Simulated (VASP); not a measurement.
# InP: relaxation of the cell

InP, F-43m (no. 216), 2 atoms in the cell. PBE; PAW potentials In_d, P (PBE set).

## Input

INCAR.step1:
```
SYSTEM = InP
ALGO = Normal ; EDIFF = 1E-8
EDIFFG = -0.005 ; ENCUT = 460
GGA = PE ; IBRION = 2
ISIF = 3 ; ISMEAR = 0
KPAR = 2 ; LASPH = .True.
LCHARG = .False. ; LREAL = .False.
LWAVE = .False. ; NELM = 120
NSW = 60 ; PREC = Accurate
SIGMA = 0.02
```

INCAR.step2, as INCAR.step1 but for:
```
- EDIFFG = -0.005
- IBRION = 2
+ EDIFFG = -0.001
+ IBRION = 1
```

KPOINTS:
```
k-points
0
Gamma
  9 9 9
```

POSCAR.step1:
```
InP
1.0
    0.0000000000      2.9305000000      2.9305000000
    2.9305000000      0.0000000000      2.9305000000
    2.9305000000      2.9305000000      0.0000000000
In P
1 1
Direct
    0.0000000000      0.0000000000      0.0000000000
    0.7500000000      0.7500000000      0.7500000000
```

Commands (each step's output is kept before the next begins):
```
cat potpaw_PBE.64/In_d/POTCAR potpaw_PBE.64/P/POTCAR > POTCAR
cp INCAR.step1 INCAR
cp POSCAR.step1 POSCAR
mpirun -np 2 vasp_std > vasp.out
cp CONTCAR POSCAR
cp INCAR.step2 INCAR
mpirun -np 2 vasp_std > vasp.out
```

## Result

- Volume (A^3): 52.895
- Pressure left (GPa): 0.00
- Ionic steps: 4
- SCF steps in all: 58

Ionic steps:

| Step | Energy (eV) | Volume (A^3/atom) | Pressure (GPa) | SCF steps |
|---|---|---|---|---|
| 1 | -8.38229 | 25.1666 | 3.31 | 17 |
| 2 | -8.40173 | 27.1086 | -1.38 | 13 |
| 3 | -8.40754 | 26.4475 | 0.01 | 11 |
| 4 | -8.40777 | 26.4475 | -0.00 | 17 |

The volume after each pass is 26.4475, 26.4475 A^3/atom.

VASP 6.6.1 took 42 s on 2 cores (Intel Xeon Platinum 8375C @ 2.90GHz (Ice Lake)), a shared host.
